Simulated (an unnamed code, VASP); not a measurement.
# MgO: VASP beside the unnamed code

One calculation is typed for both programs; each brings its own data sets and cutoff. How far apart do they land?

Program: the unnamed code. Level of theory: plane waves, with VASP 6.6.1 beside it; band structure at PBE0. Results are calculated unless marked as measured.

## (1) The structure

Symmetry: Fm-3m, No. 225, cubic system. Conventional cell: a = 4.210 Å, b = 4.210 Å, c = 4.210 Å, α = 90.00°, β = 90.00°, γ = 90.00°. Mg has 6 O at 2.11 Å nearest. Nearest to O lie 6 Mg at 2.11 Å. Farther neighbours and most contacts between anions are not listed.

## (2) the unnamed code: band structure, PBE0

The unnamed code runs on its default PAW (the set named soft_2) files.

The same path points are solved in both programs, so levels can be compared one by one.

input.yaml

```yaml
crystal:
  lattice:
    - [0.0, 2.105205, 2.105205]
    - [2.105205, 0.0, 2.105205]
    - [2.105205, 2.105205, 0.0]
  atoms:
    - { symbol: Mg, position: [0.0, 0.0, 0.0] }
    - { symbol: O, position: [0.5, 0.5, 0.5] }
hamiltonian:
  xc: pbe0
  pseudopotentials: { kind: paw }
kpoints:
  mp_grid: { grid: [6, 6, 6] }
  band_path:
    path:
      - [0.0, 0.0, 0.0]
      - [0.5, 0.0, 0.5]
      - [0.5, 0.22222, 0.72222]
      - [0.40278, 0.34722, 0.75]
      - [0.125, 0.125, 0.25]
      - [0.27778, 0.27778, 0.27778]
      - [0.55556, 0.38889, 0.55556]
      - [0.58333, 0.25, 0.66667]
      - [0.5, 0.30556, 0.69444]
      - [0.48611, 0.48611, 0.52778]
      - [0.625, 0.25, 0.625]
      - [0.5, 0.0, 0.5]
    npoints: 1
scf:
  occupations: { method: gaussian, width: 0.03 }
  n_extra_bands: 7
output:
  forces: true
  stress: true
  eigenvalues: true
```

On the command line:

```bash
> dft run input.yaml --threads 4 --pin off --max-ram 9216MiB --backend cpu --events-out ev --progress --plain --runs-dir out
```

Numbers of over 12 decimals in the logs are rounded to 6 here.

Log:

```text
Warning: output.stress: scf.convergence.dr2_threshold = 1e-7 eV (the SCF's general default) is looser than the 2e-10 eV advised for a printed stress (1e-10 eV for each atom of the cell: 2). What an SCF threshold leaves in a stress goes as its square root, and in the free energy as the threshold itself, and one threshold admits the most on a small cell: [figures from the program's tests cut] Set scf.convergence.dr2_threshold to 2e-10 eV or tighter. The threshold is an SCF's pass mark: one that does not reach it within its budget of iterations ends unconverged, or closes short of it on a stop that the run arms, and scf.convergence.dr2_threshold's page says what that costs each kind of run
Warning: output.stress: scf.exx.energy_threshold = 1e-6 eV is looser than the 2e-8 eV advised for a stress under a hybrid functional (1e-8 eV for each atom of the cell: 2). Every SCF of the exchange loop can meet its threshold on dr2 while the loop round them stops early: no threshold on dr2 bounds what that leaves in the stress. Set scf.exx.energy_threshold to 2e-8 eV or tighter. The threshold is the loop's pass mark: a loop that does not reach it within its budget of cycles ends unconverged, and scf.exx.energy_threshold's page has the law
scf.n_extra_bands = 7 over 8 filled bands (N_el = 16.0): the run solves 15 bands
Engine: dft, x86_64-unknown-linux-gnu
Pseudopotentials: kind: paw
Pseudopotential: Mg, paw, valence charge 10, recommended cutoff 420 eV (normal), Mg.paw
Pseudopotential: O, paw, valence charge 6, recommended cutoff 420 eV (normal), O.paw
Functional definition: PBE0
  parameter a = 0.25
  parameter kappa = 0.804
  parameter beta = 0.066725
  exchange = (1 - a)*pbe_x(kappa = kappa, mu = beta*pi^2/3) + a*exact_x
  correlation = pbe_c(beta = beta)
Crystal: 2 atoms, lattice volume = 18.660 Å³
Basis set: ecut = 420 eV, 339 PW (Γ), exchange–correlation on 40×40×40 points (8 copies of the dense FFT grid, shifted against one another)
Bands: 15, of which v1, the nominal top of the filled ones, is band 8 counted from 1 (7 counted from 0)
Symmetry: 48 space group operations
Space group: Fm-3m (ITA 225), of the structure as read, at distance tolerance 2.7e-5 Å
k-points: 16 of 216
Non-local potential: Mg, projectors of the file, l = 0: 3, l = 1: 2, l = 2: 1
Non-local potential: O, projectors of the file, l = 0: 2, l = 1: 2, l = 2: 1
PAW form: soft (Blöchl's): semilocal exchange-correlation on the pseudo side does not see the compensation charge
PAW frozen core: Mg, regenerated for the run's functional, and the local potential with it (the file was generated under x = pbe(κ = 0.804, μ = 0.219515), c = pbe(β = 0.066725))
PAW frozen core: O, regenerated for the run's functional, and the local potential with it (the file was generated under x = pbe(κ = 0.804, μ = 0.219515), c = pbe(β = 0.066725))
PAW one-centre angular grid: Mg, 110 points (default); XC on 64 Gauss nodes
PAW one-centre angular grid: O, 110 points (default); XC on 64 Gauss nodes
Initial density: superposition of atomic densities (neutral atoms: chi_scale 0, normalization atom), corrected by the library's trained network
Initial wavefunctions: pseudopotential atomic-orbital guess
Functional: x = pbe(κ = 0.804, μ = 0.219515), c = pbe(β = 0.066725), warm-up for x = 0.75 pbe(κ = 0.804, μ = 0.219515) + 0.25 exact, c = pbe(β = 0.066725)
SCF iter   1: F=—  HF=-2494.130346 eV  |F-HF|=—  |Δ(HF+E_count)|=         —  Δρ=6.30e-4  dr2=2.38e-5  ethr=1.77e-3  ⟨swp⟩=2.1  Hψ=1557  notcnv=0
preconditioner: auto → none  [insulator: Δε(μ)=4.752 eV  Ē_g=22.677 eV  σ=0.030 eV  W_gap=1.00  n_scr=8 (ndim 8)  ℏωp=24.3 eV  f_vac=0.000  D(μ)=0.00/eV (n_scr^D=0)]
SCF iter   2: F=-2494.130500 eV  HF=-2494.130461 eV  |F-HF|=3.91e-5  |Δ(HF+E_count)|=   1.15e-4  Δρ=2.95e-4  dr2=3.85e-6  ethr=1.49e-7  ⟨swp⟩=3.2  Hψ=429  notcnv=0  defer=3
SCF 1 stopped early in 2 iterations: F = -2494.130500 eV  dr2 = 3.85e-6
  greatest PAW one-centre occupation: 1.000 electrons in one spin orbital (limit 2), on the Mg atom at site 0 (counted from 0), in its partial waves of l = 0
Initial density: handed on by an earlier stage of this run
Initial wavefunctions: those handed on with the density
Functional: x = 0.75 pbe(κ = 0.804, μ = 0.219515) + 0.25 exact, c = pbe(β = 0.066725)
Frozen-core exchange: fock
SCF iter   1: F=—  HF=-2494.599835 eV  |F-HF|=—  |Δ(HF+E_count)|=         —  Δρ=7.39e-3  dr2=5.54e-3  ethr=2.41e-7  ⟨swp⟩=6.1  Hψ=1134  notcnv=0
preconditioner: auto → none  [insulator: Δε(μ)=7.191 eV  Ē_g=26.124 eV  σ=0.030 eV  W_gap=1.00  n_scr=8 (ndim 8)  ℏωp=24.3 eV  f_vac=0.000  D(μ)=0.00/eV (n_scr^D=0)]
SCF iter   2: F=—  HF=-2494.597678 eV  |F-HF|=—  |Δ(HF+E_count)|=   2.16e-3  Δρ=3.70e-3  dr2=1.26e-3  ethr=2.41e-7  ⟨swp⟩=3.8  Hψ=518  notcnv=0
SCF iter   3: F=—  HF=-2494.601273 eV  |F-HF|=—  |Δ(HF+E_count)|=   3.60e-3  Δρ=1.62e-3  dr2=5.56e-4  ethr=2.41e-7  ⟨swp⟩=3.9  Hψ=562  notcnv=0
SCF iter   4: F=—  HF=-2494.601124 eV  |F-HF|=—  |Δ(HF+E_count)|=   1.50e-4  Δρ=4.99e-4  dr2=3.86e-5  ethr=2.41e-7  ⟨swp⟩=3.9  Hψ=574  notcnv=0
iter 5 solved again at ethr=1.55e-8 eV; its pass at ethr=2.04e-7 eV (dr2=2.48e-6 eV) is discarded
SCF iter   5: F=-2494.601152 eV  HF=-2494.601156 eV  |F-HF|=4.23e-6  |Δ(HF+E_count)|=   3.21e-5  Δρ=1.18e-4  dr2=3.89e-6  ethr=1.55e-8  ⟨swp⟩=2.5  Hψ=799  notcnv=0
SCF 2 stopped early in 5 iterations: F = -2494.601152 eV  dr2 = 3.89e-6
hybrid outer 1: dexx = +4.336e-3 eV, tail = 5.27e-5 eV
Frozen-core exchange: fock
SCF iter   1: F=—  HF=-2494.601176 eV  |F-HF|=—  |Δ(HF+E_count)|=         —  Δρ=1.58e-4  dr2=4.72e-6  ethr=1.65e-6  ⟨swp⟩=2.5  Hψ=488  notcnv=0
preconditioner: auto → none  [insulator: Δε(μ)=7.238 eV  Ē_g=26.105 eV  σ=0.030 eV  W_gap=1.00  n_scr=8 (ndim 8)  ℏωp=24.3 eV  f_vac=0.000  D(μ)=0.00/eV (n_scr^D=0)]
SCF iter   2: F=—  HF=-2494.601174 eV  |F-HF|=—  |Δ(HF+E_count)|=   1.55e-6  Δρ=1.13e-5  dr2=4.02e-8  ethr=2.88e-8  ⟨swp⟩=3.0  Hψ=422  notcnv=0
SCF iter   3: F=-2494.601175 eV  HF=-2494.601175 eV  |F-HF|=2.70e-9  |Δ(HF+E_count)|=   1.23e-7  Δρ=4.86e-6  dr2=2.05e-9  ethr=6.79e-11  ⟨swp⟩=4.2  Hψ=713  notcnv=0
SCF 3 converged in 3 iterations: F = -2494.601175 eV  dr2 = 2.05e-9
  Residual-converged pass: ⟨swp⟩=2.2  Hψ=329  notcnv=0  max |occ|·‖R‖ = 2.4e-6 eV (tolerance 2.4e-6 eV)  dr2=2.05e-9  dr2_onsite=2.19e-9  max |Δocc| = 0.0e0
hybrid outer 2: dexx = +1.435e-7 eV, tail = 2.02e-8 eV, Δε = 5.18e-3 eV (about 2.59e-4 eV left of the loop's levels)
NSCF: frozen V_eff on 12 k-points
hybrid SCF converged: 2 outer / 8 inner (+2 warm-up), last move |dexx| = 1.44e-7 eV, tail = 2.02e-8 eV
Stability not checked: this state was not tested for a lower state beside it, because the functional holds exact exchange (a hybrid, or Hartree-Fock), whose exchange loop this test does not read (fock_operator; see scf.lower_state_search)
Free energy (F): -2494.601175 eV
Frozen-core exchange: fock
Harris-Foulkes:  -2494.601175 eV  (|F-HF|=2.70e-9)
Internal energy: -2494.601175 eV  (E = F + TS)
E sigma→0 (E₀):  -2494.601175 eV
Fermi energy:    10.122114 eV
--- Per-component energies (eV) ---
  E_band       = -346.362918
  E_kinetic    = 256.870272
  E_local      = -1602.160876  (includes V_loc(G=0)·N_el)
  E_nonlocal   = 141.229168
  E_hartree    = 555.075354
  E_xc         = -81.381855
  E_vxc        = -104.259876  (∫ρ·V_xc dr)
  E_exx        = -78.194288  (= α·E_x^exact, valence–valence)
  E_paw        = -396.109060  (= ΣΔE_a)
  E_vpaw       = 8.192368  (= ΣTr[D̂ρ^β])
  E_aug_tail   = 0.002501  (compensation charges beyond the density's cutoff)
  E_ewald      = -1289.872589
  E_core_change = -0.059803  (= ΣΔE_core)
  E_smearing   = -0.000000  (= −TS)
  E_closure    = -0.000000  (closes the sum)
  Σ components = -2494.601175   (vs F -2494.601175, Δ=-4.55e-13)
--- Forces (eV/Å), atoms counted from 1 ---
  atom   1  Mg     0.00000000    -0.00000000     0.00000000
  atom   2  O      0.00000000     0.00000000     0.00000000
  max |Σ_I F_I| component: 1.70e-29 eV/Å
--- Stress (GPa, compression-positive) ---
       -0.971406      -0.000000      -0.000000
        0.000000      -0.971406      -0.000000
        0.000000      -0.000000      -0.971406
  P = ⅓ Tr σ = -0.9714 GPa (-9.714 kbar)
--- Band table (eV; the first three rows and the last of 16) ---
  k-point 0: bands = [... 4 lower, -12.3407, 6.5038, 6.5038, 6.5038, 13.7404, 25.0783, 25.0783, 25.0783, ... 3 higher]
  k-point 1: bands = [... 4 lower, -12.0327, 4.9307, 6.3112, 6.3112, 15.2163, 22.6980, 25.6905, 25.6905, ... 3 higher]
  k-point 2: bands = [... 4 lower, -11.3443, 2.5832, 5.9527, 5.9527, 16.7825, 21.7235, 25.9565, 25.9565, ... 3 higher]
  k-point 15: bands = [... 4 lower, -10.6679, 2.6839, 4.0936, 4.7023, 19.7053, 20.7625, 21.9326, 26.0695, ... 3 higher]
```

Elapsed: 6.4 s, on 4 threads of Intel Xeon Platinum 8488C (Sapphire Rapids), shared host; peak memory 0.62 GiB.

## (3) VASP: band structure, PBE0

The same cell, functional, mesh and smearing now go to VASP, with its own data sets and cutoff.

Lines of VASP's logs that name or quote its potential files are left out.

INCAR

```
SYSTEM = MgO
PREC = Accurate
ENCUT = 460
EDIFF = 1E-06
NELM = 100
ISMEAR = 0
SIGMA = 0.03
LREAL = .FALSE.
ALGO = Normal
LHFCALC = .TRUE.
AEXX = 0.25
GGA = PE
LASPH = .TRUE.
NBANDS = 10
PRECFOCK = Fast
HFRCUT = -1
LORBIT = 11
LWAVE = .FALSE.
LCHARG = .FALSE.
KPAR = 4
```

POSCAR

```
MgO
1.0
    0.0000000000      2.1052050000      2.1052050000
    2.1052050000      0.0000000000      2.1052050000
    2.1052050000      2.1052050000      0.0000000000
Mg O
1 1
Direct
    0.0000000000      0.0000000000      0.0000000000
    0.5000000000      0.5000000000      0.5000000000
```

KPOINTS

```
Automatic mesh
0
Gamma
6 6 6
0 0 0
```

KPOINTS_OPT

```
Line mode
10
Line-mode
Reciprocal
  0.00000000   0.00000000   0.00000000 GAMMA
  0.50000000   0.00000000   0.50000000 X

  0.50000000   0.00000000   0.50000000 X
  0.50000000   0.25000000   0.75000000 W

  0.50000000   0.25000000   0.75000000 W
  0.37500000   0.37500000   0.75000000 K

  0.37500000   0.37500000   0.75000000 K
  0.00000000   0.00000000   0.00000000 GAMMA

  0.00000000   0.00000000   0.00000000 GAMMA
  0.50000000   0.50000000   0.50000000 L

  0.50000000   0.50000000   0.50000000 L
  0.62500000   0.25000000   0.62500000 U

  0.62500000   0.25000000   0.62500000 U
  0.50000000   0.25000000   0.75000000 W

  0.50000000   0.25000000   0.75000000 W
  0.50000000   0.50000000   0.50000000 L

  0.50000000   0.50000000   0.50000000 L
  0.37500000   0.37500000   0.75000000 K

  0.62500000   0.25000000   0.62500000 U
  0.50000000   0.00000000   0.50000000 X
```

Potentials, in the order of the species: Mg and O (PBE family, release 64).

On the command line:

```bash
> mpirun -np 4 vasp_std
```

Log:

```text
[banner, memory and clock lines left out]
running    4 mpi-ranks, on    1 nodes
 distrk:  each k-point on    1 cores,    4 groups
 distr:  one band on    1 cores,    1 groups

 POSCAR found type information on POSCAR MgO
 POSCAR found :  2 types and       2 ions
 LDA part: xc-table for (Slater+PW92), standard interpolation
 found WAVECAR, reading the header
 POSCAR, INCAR and KPOINTS ok, starting setup
 FFT: planning ... GRIDC
 FFT: planning ... GRID_SOFT
 FFT: planning ... GRID
 HFRCUT set to (new)   9.872476
 reading WAVECAR
 the WAVECAR file was read successfully
 initial charge from wavefunction
 entering main loop
       N       E                     dE             d eps       ncg     rms          rms(c)
DAV:   1    -0.147999102137E+02   -0.14800E+02   -0.88590E-01   320   0.643E+00    0.711E-01
DAV:   2    -0.147911207506E+02    0.87895E-02   -0.24637E-02   334   0.148E+00    0.335E-01
DAV:   3    -0.147891856047E+02    0.19351E-02   -0.16062E-02   326   0.776E-01    0.220E-01
DAV:   4    -0.147891453260E+02    0.40279E-04   -0.50963E-04   332   0.142E-01    0.146E-01
DAV:   5    -0.147889218209E+02    0.22351E-03   -0.20185E-04   320   0.133E-01    0.722E-02
DAV:   6    -0.147888743762E+02    0.47445E-04   -0.55360E-05   324   0.713E-02    0.374E-02
DAV:   7    -0.147888558658E+02    0.18510E-04   -0.50536E-06   330   0.236E-02    0.221E-02
DAV:   8    -0.147888494358E+02    0.64300E-05   -0.37673E-06   320   0.148E-02    0.135E-02
DAV:   9    -0.147888474794E+02    0.19564E-05   -0.92134E-07   160   0.925E-03    0.822E-03
DAV:  10    -0.147888468342E+02    0.64516E-06   -0.26626E-07   160   0.638E-03
   1 F= -.14788847E+02 E0= -.14788847E+02  d E =-.148506E-22
 Start KPOINTS_OPT (optional k-point list driver)
k-point batch [1-16\100]
       N       E                     dE             ncg
DAV:   1    -0.149274086043E+02   -0.42437E+04      360
DAV:   2    -0.523772900606E+03   -0.50885E+03      364
DAV:   3    -0.540236878055E+03   -0.16464E+02      386
DAV:   4    -0.540367556880E+03   -0.13068E+00      378
DAV:   5    -0.540367839426E+03   -0.28255E-03      374
DAV:   6    -0.540367840371E+03   -0.94507E-06      380
[...]
k-point batch [97-100\100]
       N       E                     dE             ncg
DAV:   1     0.463612117908E+04   -0.14653E+04       88
DAV:   2     0.451797010057E+04   -0.11815E+03       88
DAV:   3     0.451465098132E+04   -0.33191E+01       90
DAV:   4     0.451462957530E+04   -0.21406E-01      104
DAV:   5     0.451462953453E+04   -0.40773E-04       96
DAV:   6     0.451462953438E+04   -0.14902E-06       96
```

From OUTCAR (step 3):

```text
ion  position               nearest neighbor table
   1  0.000  0.000  0.000-   2 2.11   2 2.11   2 2.11   2 2.11   2 2.11   2 2.11
   2  0.500  0.500  0.500-   1 2.11   1 2.11   1 2.11   1 2.11   1 2.11   1 2.11

  LATTYP: Found a face centered cubic cell.
 ALAT       =     4.2104100000

 Subroutine GETGRP returns: Found 48 space group operations
 (whereof 48 operations were pure point group operations)

The static configuration has the point symmetry O_h .

 Found     16 irreducible k-points:

   k-points           NKPTS =     16   k-points in BZ     NKDIM =    216   number of bands    NBANDS=     10

   dimension x,y,z NGX =    24 NGY =   24 NGZ =   24
   dimension x,y,z NGXF=    48 NGYF=   48 NGZF=   48

   ENCUT  =  460.0 eV  33.81 Ry    5.81 a.u.   5.21  5.21  5.21*2*pi/ulx,y,z

   NELECT =       8.0000    total number of electrons

 k-points in reciprocal lattice and weights: Automatic mesh
   0.00000000  0.00000000  0.00000000       0.005
   0.16666667  0.00000000  0.00000000       0.037
   0.33333333  0.00000000  0.00000000       0.037
   0.50000000  0.00000000  0.00000000       0.019
   0.16666667  0.16666667  0.00000000       0.028
   0.33333333  0.16666667  0.00000000       0.111
   0.50000000  0.16666667  0.00000000       0.111
  -0.33333333  0.16666667  0.00000000       0.111
  -0.16666667  0.16666667  0.00000000       0.056
[...]
-0.33333333  0.33333333  0.16666667       0.111
  -0.33333333  0.50000000  0.16666667       0.056

  exchange ACFDT corr.  =         0.00000000  see jH, gK, PRB 81, 115126

 average (electrostatic) potential at core
       1 -30.3545       2 -62.9854

 E-fermi :   1.7539

 k-point     1 :       0.0000    0.0000    0.0000
  band No.  band energies     occupation
      1     -17.2963      2.00000
      2       1.5545      2.00000
      3       1.5545      2.00000
      4       1.5545      2.00000
      5       8.7540      0.00000
      6      20.0994      0.00000
      7      20.0994      0.00000
      8      20.0994      0.00000
      9      23.9975      0.00000
    ...

 k-point     2 :       0.1667    0.0000    0.0000
  band No.  band energies     occupation
      1     -16.9979      2.00000
      2      -0.0232      2.00000
      3       1.3618      2.00000
      4       1.3618      2.00000
      5      10.2328      0.00000
      6      17.7352      0.00000
      7      20.7099      0.00000
      8      20.7099      0.00000
      9      24.6886      0.00000
    ...

 k-point     3 :       0.3333    0.0000    0.0000
  band No.  band energies     occupation
      1     -16.3282      2.00000
      2      -2.3788      2.00000
      3       1.0020      2.00000
      4       1.0020      2.00000
      5      11.8033      0.00000
      6      16.7574      0.00000
      7      20.9454      0.00000
      8      20.9454      0.00000
      9      25.4515      0.00000
    ...

  energy-cutoff  :      460.00
  volume of cell :       18.66
      direct lattice vectors                 reciprocal lattice vectors
     0.000000000  2.105205000  2.105205000    -0.237506561  0.237506561  0.237506561
     2.105205000  0.000000000  2.105205000     0.237506561 -0.237506561  0.237506561
     2.105205000  2.105205000  0.000000000     0.237506561  0.237506561 -0.237506561

 POSITION                                       TOTAL-FORCE (eV/Angst)
 -----------------------------------------------------------------------------------
      0.00000      0.00000      0.00000        -0.000000     -0.000000      0.000000
      2.10521      2.10521      2.10521         0.000000      0.000000      0.000000
 -----------------------------------------------------------------------------------
    total drift:                                0.000000      0.000000      0.000000

  FREE ENERGIE OF THE ION-ELECTRON SYSTEM (eV)
  ---------------------------------------------------
  free  energy   TOTEN  =       -14.7888468342 eV

  energy  without entropy=      -14.7888468342  energy(sigma->0) =      -14.78884683

 total charge
# of ion       s       p       d       tot
------------------------------------------
    1        0.144   0.178   0.078   0.400
    2        1.554   3.588   0.000   5.142
--------------------------------------------------
tot          1.698   3.766   0.078   5.541

[... 3 further parts left out ...]
```

## (4) Side by side

Known differences besides the PAW data sets themselves: exact exchange at q = 0 is treated differently, which shows on coarse meshes; VASP keeps PBE cores, the unnamed code makes them for the functional; the data sets hold 16 valence electrons in the unnamed code (default PAW (the set named soft_2) files) and 8 in VASP; the cutoff is 420 eV in the unnamed code and 460 eV in VASP; VASP takes a coarser grid for exact exchange (PRECFOCK = Fast). Total energies have different zeros and are not compared.

Compared:

```
                     quantity  unnamed  VASP  difference
gap over the path points (eV)   7.237  7.199      +0.037
```

Levels at points of the path, from each program's valence-band top (eV; 3 filled, then empty):

```
k (reciprocal lattice)                        unnamed                           VASP
     0.000 0.000 0.000      0.00 0.00 0.00 7.24 18.57      0.00 0.00 0.00 7.20 18.55
     0.500 0.000 0.500  -4.39 -1.47 -1.47 11.63 12.72  -4.42 -1.48 -1.48 11.61 12.64
     0.500 0.222 0.722  -3.41 -2.92 -1.89 14.05 14.82  -3.43 -2.94 -1.90 14.04 14.81
     0.403 0.347 0.750  -3.72 -2.90 -1.33 12.86 14.69  -3.75 -2.92 -1.33 12.83 14.62
     0.125 0.125 0.250   -1.96 -0.57 -0.20 9.32 15.60   -1.97 -0.57 -0.20 9.29 15.58
     0.278 0.278 0.278   -3.21 -0.44 -0.44 9.95 15.23   -3.22 -0.44 -0.44 9.92 15.22
     0.556 0.389 0.556  -4.55 -1.66 -0.89 11.68 15.37  -4.56 -1.67 -0.89 11.65 15.35
     0.583 0.250 0.667  -3.68 -2.90 -1.41 13.02 14.73  -3.71 -2.91 -1.42 13.00 14.66
     0.500 0.306 0.694  -3.54 -2.93 -1.60 13.87 14.63  -3.56 -2.95 -1.61 13.86 14.62
     0.486 0.486 0.528  -4.92 -0.79 -0.73 10.55 15.67  -4.94 -0.79 -0.73 10.53 15.65
```

Among the levels compared (up to four filled and three empty ones at each point), filled levels agree within 32 meV and empty ones within 82 meV.

## (5) Summary of results

- difference in gap over the path points (band structure, PBE0): 0.037 eV

The difference in gap over the path points is 0.037 eV (band structure, PBE0), within the 0.08 eV picked in this series as the mark of a large difference. Differences of this kind measure data sets and numerical settings, not the functional's error against experiment.

[Lines on the potential files, build, host, timing and source positions are cut from VASP's logs without a mark.]

[Logs are printed without paths, hosts, clocks, repeated set-up lines and the standing remarks that a program may print on its own settings, such as how far it seeks lower states.]

[Hosts, paths, dates, database ids (printed as entryN), source tags and the programs' standing remarks are cut or masked in the printed files.]
